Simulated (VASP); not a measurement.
# Vibrations of TaP: a test of the settings, part 3 of 3

Aim: test the modes of TaP against the numerical settings. The starting structure is a computed structure from the Materials Project.

VASP 6.6.1.

Results so far: reference B1 (2) 413.8 cm⁻¹; a 6×6×6 mesh B1 (2) 411.7 cm⁻¹; a cutoff of 260 eV B1 (2) 415.0 cm⁻¹.

### Step 5. Modes with a 14×14×14 mesh

Level of this step: LDA; plane waves and PAW (Ta_pv, P) (VASP).

Against step 2 the input has a 14×14×14 mesh.

INCAR reads:

```
SYSTEM = TaP
PREC = Accurate
ENCUT = 450
EDIFF = 1E-08
NELM = 100
ISMEAR = 0
SIGMA = 0.05
LREAL = .FALSE.
ALGO = Normal
GGA = CA
NBANDS = 22
LASPH = .TRUE.
LORBIT = 11
LWAVE = .FALSE.
LCHARG = .FALSE.
KPAR = 8
IBRION = 8
ISIF = 2
```

POSCAR reads:

```
TaP
1.0
    0.0000000000     -3.2932204812      0.0000000000
   -3.2932204812      0.0000000000      0.0000000000
    1.6466102406     -1.6466102406     -5.6149831095
Ta P
2 2
Direct
    0.7493673938      0.2506326062      0.5012652124
    0.4993673938      0.0006326062      0.0012652124
    0.1666345962      0.8333654038      0.6667308076
    0.9166345962      0.5833654038      0.1667308076
```

KPOINTS reads:

```
Automatic mesh
0
Gamma
14 14 14
0 0 0
```

PAW data sets: Ta_pv and P (LDA family, release 64).

Launch:

```sh
$ mpirun -np 8 vasp_std
```

Output:

```text
[... set-up lines as in an earlier step ...]
 entering main loop
       N       E                     dE             d eps       ncg     rms          rms(c)
DAV:   1     0.219586520543E+03    0.21959E+03   -0.15571E+04 10752   0.128E+03
DAV:   2    -0.342427027552E+02   -0.25383E+03   -0.24378E+03 12424   0.358E+02
DAV:   3    -0.437320959079E+02   -0.94894E+01   -0.92617E+01 13828   0.629E+01
DAV:   4    -0.438978901889E+02   -0.16579E+00   -0.16516E+00 13212   0.834E+00
[...]
DAV:  12    -0.418785279686E+02    0.88433E-06   -0.50710E-06 13054   0.173E-02    0.331E-03
DAV:  13    -0.418785279344E+02    0.34245E-07   -0.26667E-07 13586   0.384E-03    0.898E-04
DAV:  14    -0.418785279348E+02   -0.38926E-09   -0.73282E-09  8980   0.659E-04
   1 F= -.41878528E+02 E0= -.41878272E+02  d E =-.512007E-03
 Linear response reoptimize wavefunctions to high precision
DAV:   1    -0.418785279340E+02    0.81764E-09   -0.38160E-09 10114   0.494E-04
DAV:   2    -0.418785279340E+02   -0.58662E-10   -0.55803E-10  8356   0.176E-04
 Linear response DOF=           6
 Linear response progress:
[...]
RMM:  13    -0.502577566452E-01   -0.48185E-07   -0.83951E-08 65369   0.213E-05    0.115E-05
RMM:  14    -0.502577411426E-01    0.15503E-07   -0.74133E-08 61779   0.167E-05    0.578E-07
RMM:  15    -0.502577367761E-01    0.43665E-08   -0.88961E-08 54537   0.147E-05    0.837E-07
 first order change of Fermi-energy   0.32160E-04
 force on displaced ion       3 direction 2 :   0.000 -15.040   0.001
 Linear response progress:
  Degree of freedom:   6/  6
       N       E                     dE             d eps       ncg     rms          rms(c)
RMM:   1    -0.636962126282E-01   -0.63696E-01    0.58877E-02 45585   0.149E+00
RMM:   2    -0.614756358735E-01    0.22206E-02   -0.32970E-03 31425   0.328E-01    0.248E-01
RMM:   3    -0.614610179356E-01    0.14618E-04   -0.14269E-03 33565   0.181E-01    0.181E-01
RMM:   4    -0.614495338493E-01    0.11484E-04   -0.24475E-04 31990   0.782E-02    0.110E-01
[...]
RMM:  11    -0.615953346410E-01   -0.38600E-07    0.17092E-08 37486   0.652E-05    0.129E-05
RMM:  12    -0.615953214670E-01    0.13174E-07    0.11409E-09 35527   0.302E-05    0.693E-06
RMM:  13    -0.615953160475E-01    0.54195E-08    0.21664E-09 37348   0.206E-05    0.140E-06
 first order change of Fermi-energy   0.77982E-01
 force on displaced ion       3 direction 3 :   0.000  -0.000 -16.637
 Linear response finished
```

Run time: 13 min. Hardware: 8 MPI ranks of Intel Xeon Platinum 8375C at 2.90GHz (Ice Lake), shared host; peak memory 12 GiB.

From OUTCAR (step 5):

```text
  Total        0.0057017      0.0057017     -0.0642261      0.0000000      0.0000000      0.0000000
  in kB        0.1500105      0.1500105     -1.6897872      0.0000000      0.0000000      0.0000000
  external PRESSURE =      -0.4632554 kB  Pullay stress =       0.0000000 kB

 POSITION                                       TOTAL-FORCE (eV/Angst)
 -----------------------------------------------------------------------------------
      0.00000     -3.29322     -2.81460        -0.000000      0.000000      0.001329
      0.00000     -1.64661     -0.00710        -0.000000      0.000000      0.001329
     -1.64661     -1.64661     -3.74368         0.000000      0.000000     -0.001329
     -1.64661     -3.29322     -0.93619        -0.000000     -0.000000     -0.001329
 -----------------------------------------------------------------------------------
    total drift:                               -0.000005      0.000005     -0.000115

[... 1 part as in an earlier step ...]

[... 1 further part left out ...]
```

With a 14×14×14 mesh the modes are at the top B1 (2) 414.8, E (3) 378.7 cm⁻¹, at the bottom B1 (1) 191.7, E (1) 145.6 cm⁻¹, with 2 more of the listed ones between; the largest shift is +9.7 cm⁻¹, in E (3), from the reference.

### Step 6. Modes with a smearing width of 0.02 eV

Against step 2 the input has SIGMA = 0.02.

Edit INCAR of step 5 so:

```diff
@@ -6,3 +6,3 @@
 ISMEAR = 0
-SIGMA = 0.05
+SIGMA = 0.02
 LREAL = .FALSE.
```

POSCAR is that of step 5.

KPOINTS reads:

```
Automatic mesh
0
Gamma
10 10 10
0 0 0
```

Launch:

```sh
$ mpirun -np 8 vasp_std
```

Output:

```text
[... set-up lines as in an earlier step ...]
 entering main loop
       N       E                     dE             d eps       ncg     rms          rms(c)
DAV:   1     0.217607993810E+03    0.21761E+03   -0.15689E+04  4488   0.129E+03
DAV:   2    -0.342633221605E+02   -0.25187E+03   -0.24219E+03  5186   0.356E+02
DAV:   3    -0.437375008410E+02   -0.94742E+01   -0.92330E+01  5838   0.627E+01
DAV:   4    -0.438968510452E+02   -0.15935E+00   -0.15877E+00  5502   0.811E+00
[...]
DAV:  12    -0.418724423088E+02    0.97163E-06   -0.59825E-06  5512   0.184E-02    0.348E-03
DAV:  13    -0.418724422658E+02    0.43016E-07   -0.33558E-07  5674   0.421E-03    0.908E-04
DAV:  14    -0.418724422658E+02   -0.60027E-10   -0.86105E-09  3786   0.746E-04
   1 F= -.41872442E+02 E0= -.41872389E+02  d E =-.106866E-03
 Linear response reoptimize wavefunctions to high precision
DAV:   1    -0.418724422648E+02    0.10573E-08   -0.48840E-09  4484   0.566E-04
DAV:   2    -0.418724422648E+02    0.14552E-10   -0.45519E-10  3534   0.170E-04
 Linear response DOF=           6
 Linear response progress:
[...]
RMM:  13    -0.505415103246E-01   -0.61367E-07   -0.16618E-08 24838   0.356E-05    0.956E-06
RMM:  14    -0.505415000069E-01    0.10318E-07    0.89786E-09 24147   0.288E-05    0.811E-07
RMM:  15    -0.505414939748E-01    0.60321E-08   -0.19222E-09 20131   0.270E-05    0.718E-07
 first order change of Fermi-energy   0.41071E-04
 force on displaced ion       3 direction 2 :   0.000 -14.052   0.001
 Linear response progress:
  Degree of freedom:   6/  6
       N       E                     dE             d eps       ncg     rms          rms(c)
RMM:   1    -0.635993668124E-01   -0.63599E-01    0.60063E-02 18207   0.149E+00
RMM:   2    -0.614903359926E-01    0.21090E-02   -0.33326E-03 12554   0.329E-01    0.248E-01
RMM:   3    -0.614758902219E-01    0.14446E-04   -0.14844E-03 13402   0.182E-01    0.182E-01
RMM:   4    -0.614576351490E-01    0.18255E-04   -0.23863E-04 12787   0.783E-02    0.110E-01
[...]
RMM:  11    -0.616038538905E-01   -0.41997E-07    0.24545E-08 14978   0.792E-05    0.132E-05
RMM:  12    -0.616038424725E-01    0.11418E-07   -0.10330E-08 14241   0.443E-05    0.724E-06
RMM:  13    -0.616038373149E-01    0.51576E-08   -0.23300E-08 15000   0.346E-05    0.143E-06
 first order change of Fermi-energy   0.46665E+00
 force on displaced ion       3 direction 3 :  -0.000  -0.000 -16.658
 Linear response finished
```

Wall time 5.1 min (8 MPI ranks); peak memory 5.3 GiB; 40 min of CPU time.

Parts of OUTCAR (step 6):

```text
  Total        0.0022735      0.0022735     -0.0141067      0.0000000      0.0000000      0.0000000
  in kB        0.0598163      0.0598163     -0.3711475      0.0000000      0.0000000      0.0000000
  external PRESSURE =      -0.0838383 kB  Pullay stress =       0.0000000 kB

 POSITION                                       TOTAL-FORCE (eV/Angst)
 -----------------------------------------------------------------------------------
      0.00000     -3.29322     -2.81460         0.000000     -0.000000      0.000529
      0.00000     -1.64661     -0.00710         0.000000     -0.000000      0.000529
     -1.64661     -1.64661     -3.74368         0.000000      0.000000     -0.000529
     -1.64661     -3.29322     -0.93619        -0.000000     -0.000000     -0.000529
 -----------------------------------------------------------------------------------
    total drift:                               -0.000005      0.000005     -0.000115

[... 2 parts as in an earlier step ...]
```

With a smearing width of 0.02 eV the modes are at the top B1 (2) 414.4, A1 376.3 cm⁻¹, at the bottom B1 (1) 189.7, E (1) 143.2 cm⁻¹, with 2 more of the listed ones between; the largest shift is -2.9 cm⁻¹, in E (3), from the reference.

### Step 7. Modes with finite displacements

Against step 2 the input has IBRION = 6, NFREE = 2 and POTIM = 0.015 (also changed: NSW).

Edit INCAR of step 6 so:

```diff
@@ -6,3 +6,3 @@
 ISMEAR = 0
-SIGMA = 0.02
+SIGMA = 0.05
 LREAL = .FALSE.
@@ -16,3 +16,6 @@
 KPAR = 8
-IBRION = 8
+IBRION = 6
+NFREE = 2
+POTIM = 0.015
+NSW = 1
 ISIF = 2
```

POSCAR is that of step 6.

KPOINTS is that of step 6.

Launch:

```sh
$ mpirun -np 8 vasp_std
```

Output:

```text
[... set-up lines as in an earlier step ...]
 entering main loop
       N       E                     dE             d eps       ncg     rms          rms(c)
[... 14 cycles as in an earlier step ...]
   1 F= -.41872730E+02 E0= -.41872369E+02  d E =-.722787E-03
[... from here on, the cycles between the ionic steps are left out ...]
   2 F= -.41870732E+02 E0= -.41870369E+02  d E =-.725203E-03
   3 F= -.41870733E+02 E0= -.41870370E+02  d E =-.725207E-03
   4 F= -.41871371E+02 E0= -.41871043E+02  d E =-.656449E-03
   5 F= -.41871370E+02 E0= -.41871042E+02  d E =-.656445E-03
   6 F= -.41870591E+02 E0= -.41870224E+02  d E =-.733080E-03
   7 F= -.41870623E+02 E0= -.41870255E+02  d E =-.734894E-03
   8 F= -.41871462E+02 E0= -.41871102E+02  d E =-.718737E-03
   9 F= -.41871462E+02 E0= -.41871102E+02  d E =-.718740E-03
  10 F= -.41871128E+02 E0= -.41870794E+02  d E =-.667751E-03
  11 F= -.41871128E+02 E0= -.41870794E+02  d E =-.667732E-03
  12 F= -.41870879E+02 E0= -.41870513E+02  d E =-.731388E-03
  13 F= -.41870848E+02 E0= -.41870487E+02  d E =-.720957E-03
 Finite differences progress:
  Degree of freedom:   6/  6
  Displacement:        2/  2
  Total:              12/ 12
```

The job ended after 5.7 min (8 MPI ranks; peak memory 4.2 GiB).

Parts of OUTCAR (step 7):

```text
  Total       -0.0993330      0.0149147      0.1109434      0.0000000      0.0000000      0.0000000
  in kB       -2.6134501      0.3924055      2.9189187      0.0000000      0.0000000      0.0000000
  external PRESSURE =       0.2326247 kB  Pullay stress =       0.0000000 kB

 POSITION                                       TOTAL-FORCE (eV/Angst)
 -----------------------------------------------------------------------------------
      0.00000     -3.29322     -2.81460         0.000000     -0.000000     -0.095191
      0.00000     -1.64661     -0.00710        -0.000000      0.000000     -0.113494
     -1.64661     -1.64661     -3.75868         0.000000     -0.000000      0.251722
     -1.64661     -3.29322     -0.93619         0.000000     -0.000000     -0.043036
 -----------------------------------------------------------------------------------
    total drift:                               -0.000005      0.000005     -0.000198

  FREE ENERGIE OF THE ION-ELECTRON SYSTEM (eV)
  ---------------------------------------------------
  free  energy   TOTEN  =       -41.8708475964 eV

  energy  without entropy=      -41.8701266393  energy(sigma->0) =      -41.87048712

[... 2 parts as in an earlier step ...]

[... 1 further part left out ...]
[key lines of the parts left out:]
E-fermi :   8.0782
```

The last energy, forces and stress in OUTCAR belong to the last displaced cell, not to that of POSCAR.

With finite displacements the modes are at the top B1 (2) 413.7, A1 375.5 cm⁻¹, at the bottom B1 (1) 189.7, E (1) 143.7 cm⁻¹, with 2 more of the listed ones between; the largest shift is -0.2 cm⁻¹, in B1 (1), from the reference.

### Step 8. All runs side by side

```tsv
run	B1 (2)	A1	E (3)	E (2)	B1 (1)	E (1)	method	core minutes
reference	413.8	375.5	369.0	335.5	189.9	143.7	perturbation theory	44.4
a 6×6×6 mesh	411.7	376.4	351.6	332.0	186.4	140.0	perturbation theory	15.1
a cutoff of 260 eV	415.0	375.1	369.1	335.3	190.0	143.7	perturbation theory	18.1
a 14×14×14 mesh	414.8	375.2	378.7	336.8	191.7	145.6	perturbation theory	101.0
a smearing width of 0.02 eV	414.4	376.3	366.1	335.2	189.7	143.2	perturbation theory	40.5
finite displacements	413.7	375.5	369.1	335.4	189.7	143.7	finite displacements	45.6
```

Modes are in cm⁻¹, degenerate ones as one, matched between runs by symmetry and order. A number in brackets counts the listed modes of one symmetry from the lowest. The symmetry labels come from an automatic analysis and can be wrong where levels nearly coincide. Core minutes are wall time times ranks of the run shown, on a shared host.

### Step 9. What came out

```yaml
b1_2_reference: 413.8 cm⁻¹
e_1_reference: 143.7 cm⁻¹
b1_2_a_6x6x6_mesh: 411.7 cm⁻¹
e_1_a_6x6x6_mesh: 140.0 cm⁻¹
b1_2_a_cutoff_of_260_ev: 415.0 cm⁻¹
e_1_a_cutoff_of_260_ev: 143.7 cm⁻¹
b1_2_a_14x14x14_mesh: 414.8 cm⁻¹
e_1_a_14x14x14_mesh: 145.6 cm⁻¹
b1_2_a_smearing_width_of_0p02_ev: 414.4 cm⁻¹
e_1_a_smearing_width_of_0p02_ev: 143.2 cm⁻¹
b1_2_finite_displacements: 413.7 cm⁻¹
e_1_finite_displacements: 143.7 cm⁻¹
```

The largest change comes with a 6×6×6 mesh: -17.4 cm⁻¹ in E (3). On finer settings the modes change by up to +9.7 cm⁻¹ in E (3) with a 14×14×14 mesh. Other changes move the modes by more: -17.4 cm⁻¹ in E (3) with a 6×6×6 mesh. Further runs on this material are not shown.

[Lines on the potential files, build, host, timing and source positions are cut from VASP's logs without a mark.]

[Logs are printed without paths, hosts, clocks, repeated set-up lines and the standing remarks that a program may print on its own settings, such as how far it seeks lower states.]

[Hosts, paths, dates, database ids (printed as entryN), source tags and the programs' standing remarks are cut or masked in the printed files.]
